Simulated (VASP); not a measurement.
ZrSeS:

```
Zr Se S
1.0
     3.75002    0.00000    0.00000
    -1.87501    3.24762    0.00000
     0.00000    0.00000    6.23482
Zr Se S
1 1 1
Direct
  0.00000 0.00000 0.01251
  0.66667 0.33333 0.75338
  0.33333 0.66667 0.23411
```

The cell comes from a database or a generator and needn't be the stable form of this composition.

```yaml
Program: VASP 6.6.1
Task: relaxation of cell and atoms
Functional: PBEsol
Potentials_or_basis: VASP PAW PBE potentials, release 64 (Zr_sv, Se, S)
Cutoff: 600 eV
k_mesh: 8 × 8 × 4
Occupations: gaussian, width 0.02 eV
Spin: no spin polarisation
```

At the start: pressure -2.3 GPa; volume 25.31 Å³/atom.

Question: Where does the relaxation end?

Answer: Over 18 steps the energy falls by 9.4 meV/atom and the volume is 23.60 Å³/atom (-6.8 %); space group P3m1 (No. 156, to 0.05 Å).

Step by step:
| step | energy change (eV) | largest force (eV/Å) | pressure (GPa) | volume (Å³) |
| --- | --- | --- | --- | --- |
| 1 | 0.0000 | 0.1596 | -2.34 | 75.93 |
| 2 | -0.0006 | 0.5253 | 2.71 | 71.94 |
| 3 | -0.0176 | 0.2208 | 0.11 | 73.88 |
| 4 | -0.0217 | 0.1201 | -0.02 | 73.68 |
| 5 | -0.0225 | 0.0872 | -0.09 | 73.56 |
| 6 | -0.0225 | 0.0853 | -0.09 | 73.55 |
| 7 | -0.0231 | 0.0465 | -0.06 | 73.37 |
| 8 | -0.0234 | 0.0752 | -0.02 | 73.15 |
| 9 | -0.0239 | 0.0740 | -0.05 | 73.01 |
| 10 | -0.0254 | 0.0735 | -0.12 | 72.59 |
| 11 | -0.0273 | 0.0719 | -0.24 | 71.73 |
| 12 | -0.0265 | 0.1112 | -0.36 | 70.03 |
| 13 | -0.0279 | 0.0713 | -0.26 | 71.14 |
| 14 | -0.0270 | 0.1182 | 0.71 | 70.14 |
| 15 | -0.0283 | 0.0306 | 0.06 | 70.79 |
| 16 | -0.0283 | 0.0287 | 0.07 | 70.79 |
| 17 | -0.0283 | 0.0346 | -0.05 | 70.80 |
| 18 | -0.0283 | 0.0028 | 0.01 | 70.80 |

Final structure:
```cif
data_structure
_symmetry_space_group_name_H-M 'P 1'
_symmetry_Int_Tables_number 1
_cell_length_a 3.6814
_cell_length_b 3.6814
_cell_length_c 6.0319
_cell_angle_alpha 90.000
_cell_angle_beta 90.000
_cell_angle_gamma 120.000
_cell_volume 70.80
loop_
_atom_site_label
_atom_site_type_symbol
_atom_site_fract_x
_atom_site_fract_y
_atom_site_fract_z
_atom_site_occupancy
Zr1 Zr 0.00000 0.00000 0.01331 1
Se1 Se 0.66667 0.33333 0.74169 1
S1 S 0.33333 0.66667 0.24500 1
```

Caveat: the PAW data sets were made with another functional, which shifts forces and pressure a little; this functional lacks dispersion, which binds the layers, so the pressure and a relaxed spacing across them are unreliable.

The PBEsol cell relaxation behind this (3 atoms in its input) took 11 min of wall time on one MPI rank of Intel Xeon Platinum 8488C (Sapphire Rapids). Command: `mpirun -np 1 vasp_std > vasp.out`. The host was shared with other jobs.
